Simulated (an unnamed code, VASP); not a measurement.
**Cross-check of Pt between VASP and the unnamed code**

One calculation is typed for both programs; each brings its own data sets. How far apart do they land? The cell is taken from a series of runs on this material, whose earlier steps may have relaxed, scaled, displaced or heated it; both programs get it as it stands.

Program: the unnamed code. Level of theory: plane waves, with VASP 6.6.1 beside it; BLYP. Results are calculated unless marked as measured.

## Step 1: Starting point

It takes space group Fm-3m (No. 225, cubic). Conventional cell: a = 4.051 Å, b = 4.051 Å, c = 4.051 Å, α = 90.00°, β = 90.00°, γ = 90.00°. Nearest to Pt lie 12 Pt at 2.86 Å.

## Step 2: VASP: elastic constants, BLYP

Elastic constants are differences of stresses under small strains, so they test the stress and the mesh.

Lines of VASP's logs that name or quote its potential files are left out.

The input, INCAR:

```
SYSTEM = Pt
PREC = Accurate
ENCUT = 500
EDIFF = 1E-08
NELM = 120
ISMEAR = 1
SIGMA = 0.25
LREAL = .FALSE.
ALGO = Normal
GGA = B5
ALDAX = 1
AGGAX = 1
AGGAC = 1
ALDAC = 0
NBANDS = 11
LASPH = .TRUE.
LORBIT = 11
LWAVE = .FALSE.
LCHARG = .FALSE.
ISIF = 3
IBRION = 6
NFREE = 2
POTIM = 0.015
NSW = 1
GGA_COMPAT = .FALSE.
KPAR = 2
```

The input, POSCAR:

```
Pt
1.0
    0.0000000000      2.0256801696      2.0256801696
    2.0256801696      0.0000000000      2.0256801696
    2.0256801696      2.0256801696      0.0000000000
Pt
1
Direct
    0.0000000000      0.0000000000      0.0000000000
```

The input, KPOINTS:

```
Automatic mesh
0
Gamma
36 36 36
0 0 0
```

Potentials, in the order of the species: Pt (PBE family, release 64).

The run is started by

```sh
mpirun -np 2 vasp_std
```

Numbers of over 12 decimals in the logs are rounded to 6 here.

Log:

```text
[banner, memory and clock lines left out]
running    2 mpi-ranks, on    1 nodes
 distrk:  each k-point on    1 cores,    2 groups
 distr:  one band on    1 cores,    1 groups

 POSCAR found type information on POSCAR Pt
 POSCAR found :  1 types and       1 ions
|                                                                             |
|               ----> ADVICE to this user running VASP <----                  |
|                                                                             |
|     You enforced a specific xc type in the INCAR file but a different       |
|     [... a line on the potential file left out ...]
|     I HOPE YOU KNOW WHAT YOU ARE DOING!                                     |
|                                                                             |

 LDA part: xc-table for (Slater(with rela. corr.)+VWN5), standard interpolation
 POSCAR, INCAR and KPOINTS ok, starting setup
 FFT: planning ... GRIDC
 FFT: planning ... GRID_SOFT
 FFT: planning ... GRID
 WAVECAR not read
 entering main loop
       N       E                     dE             d eps       ncg     rms          rms(c)
DAV:   1     0.394517390041E+02    0.39452E+02   -0.51402E+03 27899   0.805E+02
DAV:   2    -0.476100443329E+01   -0.44213E+02   -0.42293E+02 31123   0.170E+02
DAV:   3    -0.536693472457E+01   -0.60593E+00   -0.60175E+00 31844   0.190E+01
DAV:   4    -0.536961827746E+01   -0.26836E-02   -0.26833E-02 31466   0.149E+00
DAV:   5    -0.536964392253E+01   -0.25645E-04   -0.25645E-04 32053   0.137E-01    0.949E+00
DAV:   6    -0.502774621326E+01    0.34190E+00   -0.94718E-01 29239   0.737E+00    0.479E+00
DAV:   7    -0.500372625975E+01    0.24020E-01   -0.89610E-02 31609   0.223E+00    0.216E+00
DAV:   8    -0.500141924217E+01    0.23070E-02   -0.32039E-03 29659   0.496E-01    0.430E-01
DAV:   9    -0.500127901490E+01    0.14023E-03   -0.10094E-04 30379   0.879E-02    0.136E-02
DAV:  10    -0.500128567385E+01   -0.66589E-05   -0.49517E-06 31180   0.207E-02    0.846E-03
DAV:  11    -0.500128534915E+01    0.32470E-06   -0.75879E-08 32692   0.280E-03    0.425E-04
DAV:  12    -0.500128541339E+01   -0.64241E-07   -0.69591E-09 26602   0.581E-04    0.624E-04
DAV:  13    -0.500128539888E+01    0.14510E-07   -0.38244E-10 16016   0.196E-04    0.118E-04
DAV:  14    -0.500128539587E+01    0.30070E-08   -0.32556E-11 15311   0.472E-05
   1 F= -.50012854E+01 E0= -.49986173E+01  d E =-.800424E-02
[... from here on, the cycles between the ionic steps are left out ...]
   3 F= -.49968497E+01 E0= -.49942951E+01  d E =-.766376E-02
   7 F= -.49968492E+01 E0= -.49942946E+01  d E =-.766379E-02
   8 F= -.50008023E+01 E0= -.49981968E+01  d E =-.781641E-02
   9 F= -.50008023E+01 E0= -.49981968E+01  d E =-.781639E-02
  10 F= -.50008023E+01 E0= -.49981968E+01  d E =-.781640E-02
  11 F= -.50008023E+01 E0= -.49981968E+01  d E =-.781638E-02
  12 F= -.50008022E+01 E0= -.49981968E+01  d E =-.781640E-02
  13 F= -.50008023E+01 E0= -.49981968E+01  d E =-.781639E-02
  14 F= -.50012855E+01 E0= -.49986174E+01  d E =-.800428E-02
 Finite differences progress:
  Degree of freedom:   7/  7
  Displacement:        1/  2
  Total:              13/ 14
 bond charge predicted
       N       E                     dE             d eps       ncg     rms          rms(c)
DAV:   1    -0.499790037228E+01    0.33852E-02   -0.44298E+00 27280   0.127E+01    0.121E-01
DAV:   2    -0.500160434649E+01   -0.37040E-02   -0.39119E-02 31081   0.182E+00    0.753E-02
DAV:   3    -0.500128515639E+01    0.31919E-03   -0.13486E-03 30199   0.250E-01    0.632E-03
DAV:   4    -0.500128547604E+01   -0.31964E-06   -0.11693E-05 32300   0.306E-02    0.314E-03
DAV:   5    -0.500128541725E+01    0.58787E-07   -0.62467E-07 32136   0.548E-03    0.121E-03
DAV:   6    -0.500128542253E+01   -0.52861E-08   -0.53834E-08 31939   0.173E-03
  15 F= -.50012854E+01 E0= -.49986173E+01  d E =-.800424E-02
 Finite differences progress:
  Degree of freedom:   7/  7
  Displacement:        2/  2
  Total:              14/ 14
```

Parts of OUTCAR (step 2):

```text
ion  position               nearest neighbor table
   1  0.000  0.000  0.000-

  LATTYP: Found a face centered cubic cell.
 ALAT       =     4.0513603392

 Subroutine GETGRP returns: Found 48 space group operations
 (whereof 48 operations were pure point group operations)

The static configuration has the point symmetry O_h .

 Found   1240 irreducible k-points:

   k-points           NKPTS =   1240   k-points in BZ     NKDIM =   1240   number of bands    NBANDS=     11

   dimension x,y,z NGX =    24 NGY =   24 NGZ =   24
   dimension x,y,z NGXF=    48 NGYF=   48 NGZF=   48

   ENCUT  =  500.0 eV  36.75 Ry    6.06 a.u.   5.22  5.22  5.22*2*pi/ulx,y,z

   NELECT =      10.0000    total number of electrons

 k-points in reciprocal lattice and weights: Automatic mesh
   0.00000000  0.00000000  0.00000000       0.000
   0.02777778  0.00000000  0.00000000       0.000
   0.05555556  0.00000000  0.00000000       0.000
   0.08333333  0.00000000  0.00000000       0.000
   0.11111111  0.00000000  0.00000000       0.000
   0.13888889  0.00000000  0.00000000       0.000
   0.16666667  0.00000000  0.00000000       0.000
   0.19444444  0.00000000  0.00000000       0.000
   0.22222222  0.00000000  0.00000000       0.000
[...]
-0.27777778  0.50000000  0.22222222       0.000
  -0.25000000  0.50000000  0.25000000       0.000

 average (electrostatic) potential at core
       1 -64.1122

 E-fermi :  10.0543

 k-point     1 :       0.0000    0.0000    0.0000
  band No.  band energies     occupation
    ...
      2       6.8131      2.00000
      3       6.8131      2.00000
      4       6.8131      2.00000
      5       8.6436      2.00000
      6       8.6436      2.00000
      7      25.2231      0.00000
      8      29.4826      0.00000
      9      29.4826      0.00000
     10      29.4826      0.00000
     11      34.9453      0.00000

 k-point     2 :       0.0278    0.0000    0.0000
  band No.  band energies     occupation
    ...
      2       6.8016      2.00000
      3       6.8241      2.00000
      4       6.8241      2.00000
      5       8.6377      2.00000
      6       8.6378      2.00000
      7      25.2646      0.00000
      8      29.3126      0.00000
      9      29.5231      0.00000
     10      29.5231      0.00000
     11      35.1229      0.00000

 k-point     3 :       0.0556    0.0000    0.0000
  band No.  band energies     occupation
    ...
      2       6.7685      2.00000
      3       6.8565      2.00000
      4       6.8565      2.00000
      5       8.6213      2.00000
      6       8.6213      2.00000
      7      25.3858      0.00000
      8      28.8596      0.00000
      9      29.6433      0.00000
     10      29.6433      0.00000
     11      35.5643      0.00000

  Total        0.0994977      0.0994977      0.0994977      0.0000000      0.0000000      0.0000000
  in kB        9.5891734      9.5891734      9.5891734      0.0000000      0.0000000      0.0000000
  external PRESSURE =       9.5891734 kB  Pullay stress =       0.0000000 kB

  energy-cutoff  :      500.00
  volume of cell :       16.62
      direct lattice vectors                 reciprocal lattice vectors
     0.000000000  2.025680170  2.025680170    -0.246830673  0.246830673  0.246830673
     2.025680170  0.000000000  2.025680170     0.246830673 -0.246830673  0.246830673
     2.025680170  2.025680170  0.000000000     0.246830673  0.246830673 -0.246830673

 POSITION                                       TOTAL-FORCE (eV/Angst)
 -----------------------------------------------------------------------------------
     -0.01500      0.00000      0.00000         0.000000      0.000000      0.000000
 -----------------------------------------------------------------------------------
    total drift:                                0.000006     -0.000000     -0.000000

  FREE ENERGIE OF THE ION-ELECTRON SYSTEM (eV)
  ---------------------------------------------------
  free  energy   TOTEN  =        -5.0012854225 eV

  energy  without entropy=       -4.9932811817  energy(sigma->0) =       -4.99861734

  SYMMETRIZED ELASTIC MODULI (kBar)
 Direction    XX          YY          ZZ          XY          YZ          ZX
 --------------------------------------------------------------------------------
 XX        2432.6172   1822.9266   1822.9266     -0.0000      0.0000      0.0000
 YY        1822.9266   2432.6172   1822.9266      0.0000     -0.0000     -0.0000
 ZZ        1822.9266   1822.9266   2432.6172      0.0000      0.0000      0.0000
 XY          -0.0000      0.0000      0.0000    418.8207      0.0000      0.0000
 YZ           0.0000     -0.0000      0.0000      0.0000    418.8207     -0.0000
 ZX           0.0000     -0.0000      0.0000      0.0000     -0.0000    418.8207
 --------------------------------------------------------------------------------

 Eigenvectors and eigenvalues of the dynamical matrix
 ----------------------------------------------------

   1 f/i=    0.000000 THz     0.000000 2PiTHz    0.000000 cm-1     0.000000 meV
             X         Y         Z           dx          dy          dz
      0.000000  0.000000  0.000000     0.334410   -0.942428    0.000000

   2 f/i=    0.000000 THz     0.000000 2PiTHz    0.000000 cm-1     0.000000 meV
             X         Y         Z           dx          dy          dz
      0.000000  0.000000  0.000000    -0.942428   -0.334410    0.000000

   3 f/i=    0.000000 THz     0.000000 2PiTHz    0.000000 cm-1     0.000000 meV
             X         Y         Z           dx          dy          dz
      0.000000  0.000000  0.000000     0.000000    0.000000    1.000000

 ELASTIC MODULI CONTR FROM IONIC RELAXATION (kBar)
 Direction    XX          YY          ZZ          XY          YZ          ZX
 --------------------------------------------------------------------------------
 XX           0.0000      0.0000      0.0000      0.0000      0.0000      0.0000
 YY           0.0000      0.0000      0.0000      0.0000      0.0000      0.0000
 ZZ           0.0000      0.0000      0.0000      0.0000      0.0000      0.0000
 XY           0.0000      0.0000      0.0000      0.0000      0.0000      0.0000
 YZ           0.0000      0.0000      0.0000      0.0000      0.0000      0.0000
 ZX           0.0000      0.0000      0.0000      0.0000      0.0000      0.0000
 --------------------------------------------------------------------------------

 TOTAL ELASTIC MODULI (kBar)
 Direction    XX          YY          ZZ          XY          YZ          ZX
 --------------------------------------------------------------------------------
 XX        2432.6172   1822.9266   1822.9266     -0.0000      0.0000      0.0000
 YY        1822.9266   2432.6172   1822.9266      0.0000     -0.0000     -0.0000
 ZZ        1822.9266   1822.9266   2432.6172      0.0000      0.0000      0.0000
 XY          -0.0000      0.0000      0.0000    418.8207      0.0000      0.0000
 YZ           0.0000     -0.0000      0.0000      0.0000    418.8207     -0.0000
 ZX           0.0000     -0.0000      0.0000      0.0000     -0.0000    418.8207
 --------------------------------------------------------------------------------

 total charge
# of ion       s       p       d       tot
------------------------------------------
    1        0.598   0.478   8.044   9.121

[... 3 further parts left out ...]
```

Levels, forces or a CONTCAR printed for this step are those of its last displaced cell, not of the structure at rest.

(Part 1 of 2 ends here.)

[Lines on the potential files, build, host, timing and source positions are cut from VASP's logs without a mark.]

[Logs are printed without paths, hosts, clocks, repeated set-up lines and the standing remarks that a program may print on its own settings, such as how far it seeks lower states.]

[Hosts, paths, dates, database ids (printed as entryN), source tags and the programs' standing remarks are cut or masked in the printed files.]

[VASP runs that did not converge can be left out without a line of their own.]
